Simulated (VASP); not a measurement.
# Rb2MoSO3 (C2/m) in VASP: single point with PBE

Aim: the single point of Rb2MoSO3 with PBE.

All numbers are computed with VASP 6.6.1; they aren't measurements. Logs are shortened: lines on timing, memory, paths and dates and some standing lists are left out, and cuts for length are marked.

**1. The cell of the first run**

It takes space group C2/m (No. 12, monoclinic). Conventional cell: a = 12.821 Å, b = 6.253 Å, c = 7.842 Å, α = 90.00°, β = 115.64°, γ = 90.00°. Within 4.4 Å of Rb (site symmetry m) lie 6 O at 2.84 to 3.02 Å and 2 S at 3.28 Å and 4 Mo at 3.80 to 4.35 Å and 6 Rb at 3.82 to 4.22 Å. Rb (site symmetry m) has 7 O at 2.69 to 3.82 Å and 2 S at 2.92 to 3.11 Å and 3 Mo at 3.28 to 3.61 Å and 6 Rb at 3.95 to 4.24 Å within 4.3 Å. Mo (site symmetry m) has 3 O at 1.77 Å and 1 S at 2.20 Å within 2.3 Å. Within 2.3 Å of O (site symmetry m) lie 1 Mo at 1.77 Å. O (site symmetry 1) has 1 Mo at 1.77 Å within 2.3 Å. Within 3.4 Å of S (site symmetry m) lie 1 Mo at 2.20 Å and 4 Rb at 2.92 to 3.28 Å and 3 O at 3.22 to 3.30 Å and 1 S at 3.29 Å.

**2. Single point, PBE**

The input, INCAR:

```
PREC = Accurate
ENCUT = 520
EDIFF = 1E-7
ISMEAR = -1
SIGMA = 0.02
LREAL = False
LASPH = True
NELM = 100
ALGO = Normal
ISIF = 2
LWAVE = False
LCHARG = False
GGA = PE
NBANDS = 69
```

The input, KPOINTS:

```
Automatic mesh
0
Gamma
  4 4 3
```

The input, POSCAR:

```
Rb2MoSO3
1.0
    6.4105000000     -3.1265000000      0.0000000000
    6.4105000000      3.1265000000      0.0000000000
   -3.3933500000      0.0000000000      7.0698000000
Rb Mo O S
4 2 6 2
Direct
    0.5200662018      0.5200662018      0.2559679085
    0.4799337982      0.4799337982      0.7440320915
    0.8126584535      0.8126584535      0.2021104860
    0.1873415465      0.1873415465      0.7978895140
    0.1730574302      0.1730574302      0.2049926727
    0.8269425698      0.8269425698      0.7950073273
    0.3248859176      0.3248859176      0.3374924612
    0.6751140824      0.6751140824      0.6625075388
    0.9009630335      0.3627422314      0.0613137569
    0.6372577686      0.0990369665      0.9386862431
    0.0990369665      0.6372577686      0.9386862431
    0.3627422314      0.9009630335      0.0613137569
    0.0815064064      0.0815064064      0.3855097904
    0.9184935936      0.9184935936      0.6144902096
```

Potentials or basis: VASP PAW PBE potentials, release 64 (Rb_sv, Mo_sv, O, S).

Started as:

```
$ cat potpaw_PBE.64/Rb_sv/POTCAR potpaw_PBE.64/Mo_sv/POTCAR potpaw_PBE.64/O/POTCAR potpaw_PBE.64/S/POTCAR > POTCAR
$ mpirun -np 1 vasp_std > vasp.out
```

OUTCAR:

```text
PREC = Accurate
   ENCUT = 520
   EDIFF = 1E-7
   ISMEAR = -1
   LREAL = False
   LASPH = True
   NELM = 100
   ISIF = 2
   GGA = PE

 ion  position               nearest neighbor table
   1  0.520  0.520  0.256-   7 2.84  10 2.94  11 2.94   8 2.94   9 3.02  12 3.02  13 3.28  13 3.28
                             5 3.80   5 3.80   2 3.82   3 3.95   3 4.01   3 4.01   2 4.08   4 4.22
   2  0.480  0.480  0.744-   8 2.84   9 2.94  12 2.94   7 2.94  11 3.02  10 3.02  14 3.28  14 3.28
                             6 3.80   6 3.80   1 3.82   4 3.95   4 4.01   4 4.01   1 4.08   3 4.22
   3  0.813  0.813  0.202-   9 2.69  12 2.69  11 2.85  10 2.85  14 2.92  13 3.11   6 3.28   7 3.28
                             7 3.28   5 3.61   5 3.61   8 3.82   1 3.95   1 4.01   1 4.01   2 4.22
   4  0.187  0.187  0.798-  10 2.69  11 2.69   9 2.85  12 2.85  13 2.92  14 3.11   5 3.28   8 3.28
                             8 3.28   6 3.61   6 3.61   7 3.82   2 3.95   2 4.01   2 4.01   1 4.22
   5  0.173  0.173  0.205-   9 1.77  12 1.77   7 1.77  13 2.20   4 3.28   3 3.61   3 3.61   1 3.80
                             1 3.80   1 4.29   2 4.35   4 4.57   2 4.61   2 4.61   3 4.61
   6  0.827  0.827  0.795-  10 1.77  11 1.77   8 1.77  14 2.20   3 3.28   4 3.61   4 3.61   2 3.80
                             2 3.80   2 4.29   1 4.35   3 4.57   1 4.61   1 4.61   4 4.61
   7  0.325  0.325  0.337-   5 1.77   1 2.84   2 2.94   3 3.28   3 3.28   4 3.82
   8  0.675  0.675  0.663-   6 1.77   2 2.84   1 2.94   4 3.28   4 3.28   3 3.82
   9  0.901  0.363  0.061-   5 1.77   3 2.69   4 2.85   2 2.94   1 3.02
  10  0.637  0.099  0.939-   6 1.77   4 2.69   3 2.85   1 2.94   2 3.02
  11  0.099  0.637  0.939-   6 1.77   4 2.69   3 2.85   1 2.94   2 3.02
  12  0.363  0.901  0.061-   5 1.77   3 2.69   4 2.85   2 2.94   1 3.02
  13  0.082  0.082  0.386-   5 2.20   4 2.92   3 3.11   1 3.28   1 3.28
  14  0.918  0.918  0.614-   6 2.20   3 2.92   4 3.11   2 3.28   2 3.28

  LATTYP: Found a base centered monoclinic cell.
 ALAT       =    12.8210000000
 B/A-ratio  =     0.4877154668
 C/A-ratio  =     0.6116524203
 COS(beta)  =    -0.4327151070

  Lattice vectors:

 A1 = (   6.4105000000,  -3.1265000000,   0.0000000000)
 A2 = (   6.4105000000,   3.1265000000,   0.0000000000)
 A3 = (  -3.3933500000,   0.0000000000,   7.0698000000)

Analysis of symmetry for initial positions (statically):
=====================================================================
 Subroutine PRICEL returns:
 Original cell was already a primitive cell.

 Routine SETGRP: Setting up the symmetry group for a
 base centered monoclinic supercell.

 Subroutine GETGRP returns: Found  4 space group operations
 (whereof  4 operations were pure point group operations)
 out of a pool of  4 trial point group operations.

The static configuration has the point symmetry C_2h.

Analysis of symmetry for dynamics (positions and initial velocities):
[... 149 lines left out ...]
  Fermi-wavevector in a.u.,A,eV,Ry     =   1.201393  2.270303 19.637896  1.443345
  Thomas-Fermi vector in A             =   2.337203
   LORBIT       =      0    0 simple, 1 ext, 2 COOP (PROOUT), +10 PAW based schemes
   GGA     = PE    functional components
   LHFCALC =     F    Hartree Fock is set to
   AEXX    =    0.0000 exact exchange contribution
   IVDW    =     0    specifies the selected vdW correction
   LEPSILON=     F    determine dielectric tensor
   LRPA    =     F    only Hartree local field effects (RPA)
 non-spin polarized calculation
  energy-cutoff  :      520.00
  volume of cell :      283.39
 maximum number of plane-waves:      7659
 NGX is ok and might be reduce to    54
   NGX = 27   NGY = 27   NGZ = 29

 number of electron     111.9999990 magnetization

 Free energy of the ion-electron system (eV)
  ---------------------------------------------------
  ext. energy  EPLUGINS =         0.00000000
  ---------------------------------------------------
  free energy    TOTEN  =       -88.07796120 eV

  energy without entropy =      -88.07796120  energy(sigma->0) =      -88.07796120

 E-fermi :   1.5225     XC(G=0):  -8.9973

 val. band max:        0.9559605654   @ k =   0.5000   0.5000  -0.0000
 cond. band min:       4.1057289654   @ k =  -0.2500   0.2500   0.0000
 fundamental gap:      3.1497684000
 Fermi energy:         1.5224635811

 k-point     1 :       0.0000    0.0000    0.0000
  band No.  band energies     occupation
      1     -59.9498      2.00000
      2     -59.9497      2.00000
      3     -34.3779      2.00000
      4     -34.3775      2.00000
      5     -34.3415      2.00000
      6     -34.3380      2.00000
[... 1196 lines left out ...]
     67       6.7740      0.00000
     68       7.9222      0.00000
 [bands above 68 left out]

------------------------ aborting loop because EDIFF is reached ----------------------------------------

  FORCE on cell =-STRESS in cart. coord.  units (eV):
  Direction    XX          YY          ZZ          XY          YZ          ZX
  --------------------------------------------------------------------------------------
  -------------------------------------------------------------------------------------
  Total       13.0878358      9.8981094     14.3682273      0.0000000      0.0000000     -2.0425358
  in kB       73.9930549     55.9596992     81.2318437      0.0000000      0.0000000    -11.5476286
  external PRESSURE =      70.3948659 kB  Pullay stress =       0.0000000 kB

 VOLUME and BASIS-vectors are now :
 -----------------------------------------------------------------------------
  energy-cutoff  :      520.00
  volume of cell :      283.39
      direct lattice vectors                 reciprocal lattice vectors
     6.410500000 -3.126500000  0.000000000     0.077997036 -0.159923237  0.037436878
     6.410500000  3.126500000  0.000000000     0.077997036  0.159923237  0.037436878
    -3.393350000  0.000000000  7.069800000     0.000000000  0.000000000  0.141446717

 POSITION                                       TOTAL-FORCE (eV/Angst)
 -----------------------------------------------------------------------------------
      5.79918      0.00000      1.80964         0.002322     -0.000000     -0.004590
      3.62847      0.00000      5.26016        -0.002322     -0.000000      0.004590
      9.73326      0.00000      1.42888         0.007148     -0.000000      0.001309
     -0.30561      0.00000      5.64092        -0.007148     -0.000000     -0.001309
      1.52316      0.00000      1.44926        -0.116606     -0.000000      0.103728
      7.90449      0.00000      5.62054         0.116606     -0.000000     -0.103728
      3.02013      0.00000      2.38600         0.083654     -0.000000      0.040238
      6.40752      0.00000      4.68380        -0.083654     -0.000000     -0.040238
      7.89292     -1.68275      0.43348        -0.012270      0.077451     -0.052599
      1.53473     -1.68275      6.63632         0.012270      0.077451      0.052599
      1.53473      1.68275      6.63632         0.012270     -0.077451      0.052599
      7.89292      1.68275      0.43348        -0.012270     -0.077451     -0.052599
     -0.26318      0.00000      2.72548         0.038519     -0.000000     -0.032636
      9.69083      0.00000      4.34432        -0.038519     -0.000000      0.032636
 -----------------------------------------------------------------------------------
    total drift:                                0.000000      0.000000     -0.000000

  FREE ENERGIE OF THE ION-ELECTRON SYSTEM (eV)
  ---------------------------------------------------
  free  energy   TOTEN  =       -88.0779611983 eV

  energy  without entropy=      -88.0779611983  energy(sigma->0) =      -88.07796120
```

stdout:

```text
POSCAR found type information on POSCAR RbMoO S
 POSCAR found :  4 types and      14 ions
 scaLAPACK will be used
 LDA part: xc-table for (Slater+PW92), standard interpolation
 POSCAR, INCAR and KPOINTS ok, starting setup
 FFT: planning ... GRIDC
 FFT: planning ... GRID_SOFT
 FFT: planning ... GRID
 WAVECAR not read
 entering main loop
```

Wall time 5.4 min (1 thread of Intel Xeon 6975P-C (Granite Rapids), shared host); peak memory 0.61 GiB.

Results:

```yaml
Free_energy: -88.0780 eV
Pressure: 7.0 GPa
Largest_force: 0.156 eV/Å
Band_gap_on_the_k_mesh: 3.15 eV (least direct gap 3.35 eV)
```

Forces on the atoms (eV/Å):
```
Rb   0.002  0.000 -0.005
Rb  -0.002  0.000  0.005
Rb   0.007  0.000  0.001
Rb  -0.007  0.000 -0.001
Mo  -0.117  0.000  0.104
Mo   0.117  0.000 -0.104
O    0.084  0.000  0.040
O   -0.084  0.000 -0.040
O   -0.012  0.077 -0.053
O    0.012  0.077  0.053
O    0.012 -0.077  0.053
O   -0.012 -0.077 -0.053
S    0.039  0.000 -0.033
S   -0.039  0.000  0.033
```

Stress tensor (GPa, compression positive):
```
 7.40  0.00 -1.15
 0.00  5.60  0.00
-1.15  0.00  8.12
```

Caveat: the cell stands under pressure. A k mesh can miss the band edges.
